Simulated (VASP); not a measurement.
# MgPd (Pm-3m) in VASP: single point with r2SCAN

Aim: the single point of MgPd with r2SCAN.

Everything below comes from runs of VASP 6.6.1. Logs are shortened: lines on timing, memory, paths and dates and some standing lists are left out, and cuts for length are marked.

## 1. Starting point

The structure is cubic, space group Pm-3m (No. 221). The conventional cell has a = 3.160 Å, b = 3.160 Å, c = 3.160 Å, α = 90.00°, β = 90.00°, γ = 90.00°. Around Mg (site symmetry m-3m) lie 8 Pd at 2.74 Å. Around Pd (site symmetry m-3m) lie 8 Mg at 2.74 Å.

## 2. Single point, r2SCAN

File POSCAR:

```
MgPd
1.0
    3.1600000000      0.0000000000      0.0000000000
    0.0000000000      3.1600000000      0.0000000000
    0.0000000000      0.0000000000      3.1600000000
Mg Pd
1 1
Direct
    0.0000000000      0.0000000000      0.0000000000
    0.5000000000      0.5000000000      0.5000000000
```

File INCAR.step1:

```
PREC     = Accurate       # precision mode
ENCUT    = 520            # plane-wave cutoff, eV
ISMEAR   = 0              # smearing method
SIGMA    = 0.15           # smearing width, eV
LREAL    = F              # projectors in reciprocal space
LASPH    = T              # aspherical terms in the spheres
NELM     = 60             # most SCF steps
NBANDS   = 13             # bands
GGA      = PE             # functional
ALGO     = Normal         # electronic algorithm
EDIFF    = 1E-4           # SCF threshold, eV
LWAVE    = T              # write WAVECAR
LCHARG   = F              # write CHGCAR
```

File INCAR.step2:

```
PREC     = Accurate       # precision mode
ENCUT    = 520            # plane-wave cutoff, eV
EDIFF    = 1E-6           # SCF threshold, eV
ISMEAR   = 0              # smearing method
SIGMA    = 0.15           # smearing width, eV
LREAL    = F              # projectors in reciprocal space
LASPH    = T              # aspherical terms in the spheres
NELM     = 60             # most SCF steps
ALGO     = Normal         # electronic algorithm
ISIF     = 2              # what is computed and relaxed
LWAVE    = F              # write WAVECAR
LCHARG   = F              # write CHGCAR
METAGGA  = R2SCAN         # meta-GGA
LMIXTAU  = T            
NBANDS   = 13             # bands
ISTART   = 1
```

File KPOINTS:

```
Automatic mesh
0
Gamma
  16 16 16
```

Potentials or basis: VASP PAW PBE potentials, release 64 (Mg, Pd).

Launch:

```bash
cat potpaw_PBE.64/Mg/POTCAR potpaw_PBE.64/Pd/POTCAR > POTCAR
cp INCAR.step1 INCAR
mpirun -np 1 vasp_std > vasp.out
cp INCAR.step2 INCAR
mpirun -np 1 vasp_std > vasp.out
```

OUTCAR:

```text
PREC = Accurate
   ENCUT = 520
   EDIFF = 1E-6
   ISMEAR = 0
   LREAL = F
   LASPH = T
   NELM = 60
   ISIF = 2
   METAGGA = R2SCAN
   ISTART = 1

 ion  position               nearest neighbor table
   1  0.000  0.000  0.000-   2 2.74   2 2.74   2 2.74   2 2.74   2 2.74   2 2.74   2 2.74   2 2.74

   2  0.500  0.500  0.500-   1 2.74   1 2.74   1 2.74   1 2.74   1 2.74   1 2.74   1 2.74   1 2.74

  LATTYP: Found a simple cubic cell.
 ALAT       =     3.1600000000

  Lattice vectors:

 A1 = (   3.1600000000,   0.0000000000,   0.0000000000)
 A2 = (   0.0000000000,   3.1600000000,   0.0000000000)
 A3 = (   0.0000000000,   0.0000000000,   3.1600000000)

Analysis of symmetry for initial positions (statically):
=====================================================================
 Subroutine PRICEL returns:
 Original cell was already a primitive cell.

 Routine SETGRP: Setting up the symmetry group for a
 simple cubic supercell.

 Subroutine GETGRP returns: Found 48 space group operations
 (whereof 48 operations were pure point group operations)
 out of a pool of 48 trial point group operations.

The static configuration has the point symmetry O_h .

Analysis of symmetry for dynamics (positions and initial velocities):
=====================================================================
 Subroutine PRICEL returns:
 Original cell was already a primitive cell.

 Routine SETGRP: Setting up the symmetry group for a
 simple cubic supercell.

 Subroutine GETGRP returns: Found 48 space group operations
 (whereof 48 operations were pure point group operations)
 out of a pool of 48 trial point group operations.

The dynamic configuration has the point symmetry O_h .

 Subroutine INISYM returns: Found 48 space group operations
 (whereof 48 operations are pure point group operations),
 and found     1 'primitive' translations

----------------------------------------------------------------------------------------

                                     Primitive cell

  volume of cell :      31.5545

  direct lattice vectors                    reciprocal lattice vectors
     3.160000000  0.000000000  0.000000000     0.316455696  0.000000000  0.000000000
     0.000000000  3.160000000  0.000000000     0.000000000  0.316455696  0.000000000
     0.000000000  0.000000000  3.160000000     0.000000000  0.000000000  0.316455696

  length of vectors
     3.160000000  3.160000000  3.160000000     0.316455696  0.316455696  0.316455696

  position of ions in fractional coordinates (direct lattice)
     0.000000000  0.000000000  0.000000000
     0.500000000  0.500000000  0.500000000

  ion indices of the primitive-cell ions
   primitive index   ion index
                 1           1
                 2           2

----------------------------------------------------------------------------------------

 KPOINTS: Automatic mesh

Automatic generation of k-mesh.
 Grid dimensions read from file:
 generate k-points for:   16   16   16

 Generating k-lattice:

  Cartesian coordinates                     Fractional coordinates (reciprocal lattice)
     0.019778481  0.000000000  0.000000000     0.062500000  0.000000000  0.000000000
     0.000000000  0.019778481  0.000000000     0.000000000  0.062500000  0.000000000
     0.000000000  0.000000000  0.019778481     0.000000000  0.000000000  0.062500000

  Length of vectors
     0.019778481  0.019778481  0.019778481

  Shift w.r.t. Gamma in fractional coordinates (k-lattice)
     0.000000000  0.000000000  0.000000000

 Subroutine IBZKPT returns following result:
 ===========================================

 Found    165 irreducible k-points:

 Following reciprocal coordinates:
            Coordinates               Weight
  0.000000  0.000000  0.000000      1.000000
  0.062500  0.000000  0.000000      6.000000
  0.125000  0.000000  0.000000      6.000000
  0.187500  0.000000  0.000000      6.000000
  0.250000  0.000000  0.000000      6.000000
  0.312500  0.000000  0.000000      6.000000
[... 16 lines left out ...]
  0.437500  0.125000  0.000000     24.000000
  0.500000  0.125000  0.000000     12.000000
 [... further k-points ...]
   k-points           NKPTS =    165   k-points in BZ     NKDIM =    165   number of bands    NBANDS=     13
   number of dos      NEDOS =    301   number of ions     NIONS =      2
   total plane-waves  NPLWV =  13824
   dimension x,y,z NGX =    24 NGY =   24 NGZ =   24
   dimension x,y,z NGXF=    48 NGYF=   48 NGZF=   48
   ions per type =               1   1
   NGX,Y,Z   is equivalent  to a cutoff of  12.63, 12.63, 12.63 a.u.
   NGXF,Y,Z  is equivalent  to a cutoff of  25.25, 25.25, 25.25 a.u.
 SYSTEM =  unknown system
   PREC   = accura    normal or accurate (medium, high low for compatibility)
   ISTART =      1    job   : 0-new  1-cont  2-samecut
   ICHARG =      0    charge: 1-file 2-atom 10-const
   ISPIN  =      1    spin polarized calculation?
   LNONCOLLINEAR =      F non collinear calculations
   LSORBIT =      F    spin-orbit coupling
   LASPH  =      T    aspherical Exc in radial PAW
   ENCUT  =  520.0 eV  38.22 Ry    6.18 a.u.   5.88  5.88  5.88*2*pi/ulx,y,z
   NELM   =     60;   NELMIN=  2; NELMDL=  0     # of ELM steps
   EDIFF  = 0.1E-05   stopping-criterion for ELM
   LREAL  =      F    real-space projection
   EDIFFG = 0.1E-04   stopping-criterion for IOM
   NSW    =      0    number of steps for IOM
   IBRION =     -1    ionic relax: 0-MD 1-quasi-New 2-CG
   NFREE  =      0    steps in history (QN), initial steepest desc. (CG)
   ISIF   =      2    stress and relaxation
   ISYM   =      2    0-nonsym 1-usesym 2-fastsym
   POTIM  = 0.5000    time-step for ionic-motion
   TEBEG  =    0.0;   TEEND  =   0.0 temperature during run
   PSTRESS=    0.0 pullay stress
   NELECT =      12.0000    total number of electrons
   NUPDOWN=      -1.0000    fix difference up-down
   EMIN   =  10.00;   EMAX   =-10.00  energy-range for DOS
   EFERMI =   0.00;   METHOD = LEGACY
   ISMEAR =     0;   SIGMA  =   0.15  broadening in eV -4-tet -1-fermi 0-gaus
   EFERMI_NEDOS =   21; number of points for ismear=-14 and -15
   IALGO  =     38    algorithm
   IMIX   =      4    mixing-type and parameters
     AMIX     =   0.40;   BMIX     =  1.00
     AMIX_MAG =   1.60;   BMIX_MAG =  1.00
  volume/ion in A,a.u.               =      15.78       106.47
  Fermi-wavevector in a.u.,A,eV,Ry     =   1.186082  2.241371 19.140557  1.406791
  Thomas-Fermi vector in A             =   2.322263
   LORBIT       =      0    0 simple, 1 ext, 2 COOP (PROOUT), +10 PAW based schemes
   METAGGA = R2SCAN    functional components
   LHFCALC =     F    Hartree Fock is set to
   AEXX    =    0.0000 exact exchange contribution
   IVDW    =     0    specifies the selected vdW correction
   LEPSILON=     F    determine dielectric tensor
   LRPA    =     F    only Hartree local field effects (RPA)
 non-spin polarized calculation
 Gauss-broadening in eV      SIGMA  =   0.15
  energy-cutoff  :      520.00
  volume of cell :       31.55
 maximum number of plane-waves:       876
 NGX is ok and might be reduce to    24
   NGX = 11   NGY = 11   NGZ = 11

 number of electron      12.0000002 magnetization

 Free energy of the ion-electron system (eV)
  ---------------------------------------------------
  ext. energy  EPLUGINS =         0.00000000
  ---------------------------------------------------
  free energy    TOTEN  =       -28.56682187 eV

  energy without entropy =      -28.55881905  energy(sigma->0) =      -28.56282046

 E-fermi :   6.7367     XC(G=0): -12.0645

 val. band max:        6.7171548802   @ k =   0.4375   0.0625   0.0625
 cond. band min:       6.7515481150   @ k =   0.4375   0.1250   0.0000
 fundamental gap:      0.0343932349
 Fermi energy:         6.7367147098

 k-point     1 :       0.0000    0.0000    0.0000
  band No.  band energies     occupation
      1      -1.2913      2.00000
      2       2.4593      2.00000
      3       2.4593      2.00000
      4       4.5110      2.00000
      5       4.5110      2.00000
      6       4.5110      2.00000
      7      14.2399      0.00000
      8      14.2399      0.00000
      9      14.2399      0.00000
     10      16.9385      0.00000
     11      16.9385      0.00000
     12      22.3080      0.00000
     13      27.1541      0.00000

 k-point     2 :       0.0625    0.0000    0.0000
  band No.  band energies     occupation
      1      -1.2230      2.00000
      2       2.4734      2.00000
      3       2.4878      2.00000
      4       4.4765      2.00000
      5       4.4765      2.00000
      6       4.5148      2.00000
      7      13.5721      0.00000
      8      14.3336      0.00000
      9      14.3336      0.00000
     10      16.8904      0.00000
     11      17.4991      0.00000
     12      22.5414      0.00000
     13      26.7837      0.00000

 k-point     3 :       0.1250    0.0000    0.0000
  band No.  band energies     occupation
      1      -1.0209      2.00000
      2       2.5138      2.00000
      3       2.5698      2.00000
      4       4.3804      2.00000
      5       4.3804      2.00000
      6       4.5256      2.00000
      7      12.3023      0.00000
      8      14.6060      0.00000
      9      14.6060      0.00000
     10      16.7521      0.00000
     11      18.4203      0.00000
     12      23.2671      0.00000
     13      25.9234      0.00000
[... 305 lines left out ...]
 k-point    23 :       0.4375    0.1250    0.0000
  band No.  band energies     occupation
      1       1.4927      2.00000
      2       2.7700      2.00000
      3       2.9719      2.00000
      4       3.7587      2.00000
      5       4.1869      2.00000
      6       4.4821      2.00000
      7       6.7515      0.88878
      8      14.9942      0.00000
      9      16.1768      0.00000
     10      17.9154      0.00000
     11      19.9101      0.00000
     12      21.1284      0.00000
     13      22.9170      0.00000

 k-point    24 :       0.5000    0.1250    0.0000
  band No.  band energies     occupation
      1       1.7049      2.00000
      2       2.6880      2.00000
      3       2.9722      2.00000
      4       3.7319      2.00000
      5       4.3100      2.00000
      6       4.4861      2.00000
      7       6.4181      1.99733
      8      15.2658      0.00000
      9      15.9691      0.00000
     10      18.2052      0.00000
     11      19.7330      0.00000
     12      20.7840      0.00000
     13      23.2820      0.00000

 [... further k-points ...]
[... 5 lines left out ...]
  --------------------------------------------------------------------------------------
  -------------------------------------------------------------------------------------
  Total       -0.1592221     -0.1592221     -0.1592221      0.0000000      0.0000000     -0.0000000
  in kB       -8.0844924     -8.0844924     -8.0844924      0.0000000      0.0000000     -0.0000000
  external PRESSURE =      -8.0844924 kB  Pullay stress =       0.0000000 kB

 VOLUME and BASIS-vectors are now :
 -----------------------------------------------------------------------------
  energy-cutoff  :      520.00
  volume of cell :       31.55
      direct lattice vectors                 reciprocal lattice vectors
     3.160000000  0.000000000  0.000000000     0.316455696  0.000000000  0.000000000
     0.000000000  3.160000000  0.000000000     0.000000000  0.316455696  0.000000000
     0.000000000  0.000000000  3.160000000     0.000000000  0.000000000  0.316455696

 POSITION                                       TOTAL-FORCE (eV/Angst)
 -----------------------------------------------------------------------------------
      0.00000      0.00000      0.00000         0.000000      0.000000      0.000000
      1.58000      1.58000      1.58000         0.000000      0.000000      0.000000
 -----------------------------------------------------------------------------------
    total drift:                                0.000000     -0.000000     -0.000000

  FREE ENERGIE OF THE ION-ELECTRON SYSTEM (eV)
  ---------------------------------------------------
  free  energy   TOTEN  =       -28.5668218712 eV

  energy  without entropy=      -28.5588190458  energy(sigma->0) =      -28.56282046
```

Run time: 80 s. Hardware: 1 thread of AMD EPYC 9R45 (Zen 5), shared host; peak memory 0.17 GiB.

What came out:

* Free energy: -28.5668 eV
* Pressure: -0.8 GPa
* Band gap on the k mesh: none (metal or under the smearing width)

Caveat: the PAW data sets were made with another functional, which shifts forces and pressure a little.
